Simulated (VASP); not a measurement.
# P2W (Cmc2_1) in VASP: settings compared, part 2 of 3

VASP 6.6.1.

### Step 3. Density of states, PBE

Contents of POSCAR:

```
P2W                                     
1.0
    1.5761567444     -5.5677125937      0.0000000000
    1.5761567444      5.5677125937      0.0000000000
    0.0000000000      0.0000000000      4.9560510856
  P               W             
     4     2
Direct
     0.5701372618226079    0.4298627381773922    0.1171639430585423
     0.4298627381773922    0.5701372618226079    0.6171639430585423
     0.7029190471508829    0.2970809528491171    0.7995064758495034
     0.2970809528491171    0.7029190471508829    0.2995064758495035
     0.9069092116710595    0.0930907883289404    0.0003295810919559
     0.0930907883289404    0.9069092116710595    0.5003295810919559
```

Contents of INCAR.step1:

```
PREC = Accurate
ENCUT = 520
EDIFF = 1E-7
ISMEAR = 1
SIGMA = 0.1
LREAL = F
LASPH = T
NELM = 80
ALGO = Normal
ISIF = 2
LWAVE = F
LCHARG = T
LMAXMIX = 4
GGA = PE
KPAR = 4
```

Contents of KPOINTS.step1:

```
Automatic mesh
0
Gamma
  12 12 8
```

Contents of INCAR.step2:

```
PREC = Accurate
ENCUT = 520
EDIFF = 1E-7
ISMEAR = -5
SIGMA = 0.1
LREAL = F
LASPH = T
NELM = 80
ALGO = Normal
ISIF = 2
LWAVE = F
LCHARG = F
LMAXMIX = 4
GGA = PE
LORBIT = 11
KPAR = 4
NEDOS = 1001
ICHARG = 11
```

Contents of KPOINTS.step2:

```
Automatic mesh
0
Gamma
  18 18 12
```

Potentials or basis: VASP PAW PBE potentials, release 64 (P, W_sv).

On the command line:

```console
$ cat potpaw_PBE.64/P/POTCAR potpaw_PBE.64/W_sv/POTCAR > POTCAR
$ cp INCAR.step1 INCAR
$ cp KPOINTS.step1 KPOINTS
$ mpirun -np 4 vasp_std > vasp.out
$ cp INCAR.step2 INCAR
$ cp KPOINTS.step2 KPOINTS
$ mpirun -np 4 vasp_std > vasp.out
```

OUTCAR:

```text
PREC = Accurate
   ENCUT = 520
   EDIFF = 1E-7
   ISMEAR = -5
   LREAL = F
   LASPH = T
   NELM = 80
   ISIF = 2
   GGA = PE
   LORBIT = 11
   ICHARG = 11

 ion  position               nearest neighbor table
   1  0.570  0.430  0.117-   3 2.16   5 2.47   5 2.47   6 2.48   6 2.48   2 2.93   2 2.93
   2  0.430  0.570  0.617-   4 2.16   6 2.47   6 2.47   5 2.48   5 2.48   1 2.93   1 2.93
   3  0.703  0.297  0.800-   1 2.16   5 2.48   6 2.49   6 2.49
   4  0.297  0.703  0.300-   2 2.16   6 2.48   5 2.49   5 2.49
   5  0.907  0.093  0.000-   1 2.47   1 2.47   3 2.48   2 2.48   2 2.48   4 2.49   4 2.49   6 3.23
                             6 3.23
   6  0.093  0.907  0.500-   2 2.47   2 2.47   4 2.48   1 2.48   1 2.48   3 2.49   3 2.49   5 3.23
                             5 3.23

  LATTYP: Found a base centered orthorhombic cell.
 ALAT       =     3.1523134888
 B/A-ratio  =     3.5324612311
 C/A-ratio  =     1.5721948668

  Lattice vectors:

 A1 = (   1.5761567444,  -5.5677125937,   0.0000000000)
 A2 = (   1.5761567444,   5.5677125937,   0.0000000000)
 A3 = (   0.0000000000,   0.0000000000,   4.9560510856)

Analysis of symmetry for initial positions (statically):
=====================================================================
 Subroutine PRICEL returns:
 Original cell was already a primitive cell.

 Routine SETGRP: Setting up the symmetry group for a
 base centered orthorhombic supercell.

 Subroutine GETGRP returns: Found  4 space group operations
 (whereof  2 operations were pure point group operations)
 out of a pool of  8 trial point group operations.

The static configuration has the point symmetry C_1h.
 The point group associated with its full space group is C_2v.

Analysis of symmetry for dynamics (positions and initial velocities):
=====================================================================
 Subroutine PRICEL returns:
 Original cell was already a primitive cell.
[... 145 lines left out ...]
   LHFCALC =     F    Hartree Fock is set to
   AEXX    =    0.0000 exact exchange contribution
   IVDW    =     0    specifies the selected vdW correction
   LEPSILON=     F    determine dielectric tensor
   LRPA    =     F    only Hartree local field effects (RPA)
 non-spin polarized calculation
 Fermi weights with tetrahedron method with Bloechl corrections
  energy-cutoff  :      520.00
  volume of cell :       86.98
 maximum number of plane-waves:      2363
 NGX is ok and might be reduce to    48

 number of electron      48.0000003 magnetization

 Free energy of the ion-electron system (eV)
  ---------------------------------------------------
  ext. energy  EPLUGINS =         0.00000000
  ---------------------------------------------------
  free energy    TOTEN  =       -49.74886015 eV

  energy without entropy =      -49.74886015  energy(sigma->0) =      -49.74886015

 E-fermi :  10.7072     XC(G=0): -12.2403

 val. band max:       10.7230098277   @ k =  -0.3889   0.3889   0.0833
 cond. band min:      10.6919077364   @ k =  -0.3333   0.1667   0.1667
 fundamental gap:     -0.0311020913
 Fermi energy:        10.7071565124

 k-point     1 :       0.0000    0.0000    0.0000
  band No.  band energies     occupation
      1     -63.3877      2.00000
      2     -63.3808      2.00000
      3     -27.7124      2.00000
      4     -27.6963      2.00000
      5     -27.6937      2.00000
      6     -27.6461      2.00000
[... 733 lines left out ...]
     27      12.8001      0.00000
     28      13.0303      0.00000

 [... further k-points ...]
[... 5 lines left out ...]
  --------------------------------------------------------------------------------------
  -------------------------------------------------------------------------------------
  Total        3.2255466      2.9050883      2.9047448      0.0000000      0.0000000      0.0000000
  in kB       59.4116919     53.5091349     53.5028092      0.0000000      0.0000000      0.0000000
  external PRESSURE =      55.4745454 kB  Pullay stress =       0.0000000 kB

 VOLUME and BASIS-vectors are now :
 -----------------------------------------------------------------------------
  energy-cutoff  :      520.00
  volume of cell :       86.98
      direct lattice vectors                 reciprocal lattice vectors
     1.576156744 -5.567712594  0.000000000     0.317227333 -0.089803486  0.000000000
     1.576156744  5.567712594  0.000000000     0.317227333  0.089803486  0.000000000
     0.000000000  0.000000000  4.956051086     0.000000000  0.000000000  0.201773546

 POSITION                                       TOTAL-FORCE (eV/Angst)
 -----------------------------------------------------------------------------------
      1.57616     -0.78101      0.58067         0.000000     -0.104018     -0.088220
      1.57616      0.78101      3.05870         0.000000      0.104018     -0.088220
      1.57616     -2.25959      3.96239         0.000000      0.041096      0.071654
      1.57616      2.25959      1.48437         0.000000     -0.041096      0.071654
      1.57616     -4.53111      0.00163         0.000000      0.057605      0.016566
      1.57616      4.53111      2.47966         0.000000     -0.057605      0.016566
 -----------------------------------------------------------------------------------
    total drift:                                0.000000     -0.000000     -0.001001

  FREE ENERGIE OF THE ION-ELECTRON SYSTEM (eV)
  ---------------------------------------------------
  free  energy   TOTEN  =       -49.7488601489 eV

  energy  without entropy=      -49.7488601489  energy(sigma->0) =      -49.74886015

 total charge

# of ion       s       p       d       tot
------------------------------------------
    1        1.024   1.476   0.000   2.501
    2        1.024   1.476   0.000   2.501
    3        1.033   1.466   0.000   2.499
    4        1.033   1.466   0.000   2.499
    5        2.316   6.312   3.545  12.174
    6        2.316   6.312   3.545  12.174
--------------------------------------------------
tot          8.748  18.510   7.090  34.348
```

OSZICAR.step1:

```text
N       E                     dE             d eps       ncg     rms          rms(c)
DAV:   1     0.454286584287E+03    0.45429E+03   -0.26365E+04 12584   0.175E+03
DAV:   2    -0.214817268866E+02   -0.47577E+03   -0.46343E+03 13392   0.475E+02
DAV:   3    -0.508147206412E+02   -0.29333E+02   -0.28179E+02 15552   0.991E+01
DAV:   4    -0.515475040023E+02   -0.73278E+00   -0.70971E+00 14544   0.149E+01
DAV:   5    -0.515655249423E+02   -0.18021E-01   -0.17950E-01 15072   0.224E+00    0.360E+01
DAV:   6    -0.499873926253E+02    0.15781E+01   -0.10557E+01 14464   0.191E+01    0.133E+01
DAV:   7    -0.498107379924E+02    0.17665E+00   -0.16460E+00 14224   0.657E+00    0.756E+00
DAV:   8    -0.497498738388E+02    0.60864E-01   -0.22844E-01 14348   0.337E+00    0.710E-01
DAV:   9    -0.497497887954E+02    0.85043E-04   -0.24887E-02 15372   0.809E-01    0.357E-01
DAV:  10    -0.497495774891E+02    0.21131E-03   -0.28483E-03 14872   0.378E-01    0.151E-01
DAV:  11    -0.497495981111E+02   -0.20622E-04   -0.48734E-04 14440   0.133E-01    0.351E-02
DAV:  12    -0.497495946083E+02    0.35029E-05   -0.81352E-05 14360   0.549E-02    0.216E-02
DAV:  13    -0.497495943976E+02    0.21073E-06   -0.67130E-06 14152   0.189E-02    0.421E-03
DAV:  14    -0.497495948622E+02   -0.46464E-06   -0.56175E-07 12008   0.553E-03    0.154E-03
DAV:  15    -0.497495947318E+02    0.13037E-06   -0.64139E-08  8376   0.179E-03    0.711E-04
DAV:  16    -0.497495947136E+02    0.18183E-07   -0.22636E-08  8228   0.964E-04
   1 F= -.49749595E+02 E0= -.49749572E+02  d E =-.670550E-04
```

Run time: 4 min. Hardware: 4 MPI ranks of Intel Xeon 6975P-C (Granite Rapids), shared host; peak memory 1.2 GiB.

Results:

- Valence electrons inside the program's atomic spheres: P 2.50; W 12.17

Levels at points of the mesh, in eV from the Fermi level:
| k point | band 20 | band 21 | band 22 | band 23 | band 24 | band 25 | band 26 | band 27 | band 28 |
| --- | --- | --- | --- | --- | --- | --- | --- | --- | --- |
| (0.00, 0.00, 0.00) | -2.57 | -2.18 | -1.57 | -1.26 | -0.93 | 0.28 | 1.31 | 1.33 | 1.97 |
| (0.50, 0.00, 0.00) | -3.73 | -3.04 | -2.82 | -1.68 | 0.18 | 1.07 | 2.33 | 2.79 | 2.86 |
| (0.50, 0.50, 0.00) | -2.54 | -1.74 | -1.48 | -1.22 | -0.78 | -0.15 | 0.50 | 1.03 | 2.23 |
| (0.00, 0.00, 0.50) | -2.94 | -1.19 | -1.19 | -0.22 | -0.22 | 0.96 | 0.96 | 1.93 | 1.93 |
| (0.50, 0.00, 0.50) | -3.71 | -3.39 | -3.39 | -1.07 | -1.07 | 1.28 | 1.28 | 2.69 | 2.69 |
| (0.50, 0.50, 0.50) | -3.09 | -1.81 | -1.81 | -1.19 | -1.19 | 0.99 | 0.99 | 2.77 | 2.78 |

States per cell in windows of 0.5 eV (zero at the Fermi level; states under -8 eV left out):
| from (eV) | total | W5_d | W6_d | P3_p | P4_p | P1_p | P2_p |
| --- | --- | --- | --- | --- | --- | --- | --- |
| -8.0 | 0.30 | 0.01 | 0.01 | 0.02 | 0.02 | 0.02 | 0.02 |
| -7.5 | 1.30 | 0.07 | 0.07 | 0.07 | 0.07 | 0.10 | 0.10 |
| -7.0 | 1.43 | 0.09 | 0.09 | 0.09 | 0.09 | 0.10 | 0.10 |
| -6.5 | 1.16 | 0.09 | 0.09 | 0.06 | 0.06 | 0.09 | 0.09 |
| -6.0 | 1.73 | 0.15 | 0.15 | 0.08 | 0.08 | 0.14 | 0.14 |
| -5.5 | 1.06 | 0.10 | 0.10 | 0.05 | 0.05 | 0.08 | 0.08 |
| -5.0 | 1.42 | 0.15 | 0.15 | 0.09 | 0.09 | 0.09 | 0.09 |
| -4.5 | 1.90 | 0.23 | 0.23 | 0.12 | 0.12 | 0.12 | 0.12 |
| -4.0 | 2.57 | 0.36 | 0.36 | 0.17 | 0.17 | 0.16 | 0.16 |
| -3.5 | 2.89 | 0.42 | 0.42 | 0.21 | 0.21 | 0.17 | 0.17 |
| -3.0 | 2.36 | 0.36 | 0.36 | 0.15 | 0.15 | 0.15 | 0.15 |
| -2.5 | 1.22 | 0.20 | 0.20 | 0.09 | 0.09 | 0.05 | 0.05 |
| -2.0 | 1.49 | 0.29 | 0.29 | 0.09 | 0.09 | 0.04 | 0.04 |
| -1.5 | 1.80 | 0.42 | 0.42 | 0.07 | 0.07 | 0.04 | 0.04 |
| -1.0 | 1.01 | 0.26 | 0.26 | 0.03 | 0.03 | 0.02 | 0.02 |
| -0.5 | 0.65 | 0.19 | 0.19 | 0.01 | 0.01 | 0.01 | 0.01 |
| 0.0 | 0.46 | 0.11 | 0.11 | 0.02 | 0.02 | 0.01 | 0.01 |
| 0.5 | 0.84 | 0.18 | 0.18 | 0.03 | 0.03 | 0.04 | 0.04 |
| 1.0 | 1.69 | 0.33 | 0.33 | 0.05 | 0.05 | 0.08 | 0.08 |
| 1.5 | 1.76 | 0.38 | 0.38 | 0.06 | 0.06 | 0.06 | 0.06 |
| 2.0 | 2.04 | 0.48 | 0.48 | 0.08 | 0.08 | 0.05 | 0.05 |
| 2.5 | 1.24 | 0.32 | 0.32 | 0.04 | 0.04 | 0.03 | 0.03 |
| 3.0 | 0.09 | 0.03 | 0.03 | 0.00 | 0.00 | 0.00 | 0.00 |
| 3.5 | 0.00 | 0.00 | 0.00 | 0.00 | 0.00 | 0.00 | 0.00 |
| 4.0 | 0.00 | 0.00 | 0.00 | 0.00 | 0.00 | 0.00 | 0.00 |
| 4.5 | 0.00 | 0.00 | 0.00 | 0.00 | 0.00 | 0.00 | 0.00 |
| 5.0 | 0.00 | 0.00 | 0.00 | 0.00 | 0.00 | 0.00 | 0.00 |
| 5.5 | 0.00 | 0.00 | 0.00 | 0.00 | 0.00 | 0.00 | 0.00 |
| 6.0 | 0.00 | 0.00 | 0.00 | 0.00 | 0.00 | 0.00 | 0.00 |
| 6.5 | 0.00 | 0.00 | 0.00 | 0.00 | 0.00 | 0.00 | 0.00 |

Caveat: tetrahedron occupations give inexact forces and stress in metals. The run has no spin-orbit coupling, so splittings on W are missing.

(Part 2 of 3 ends here.)
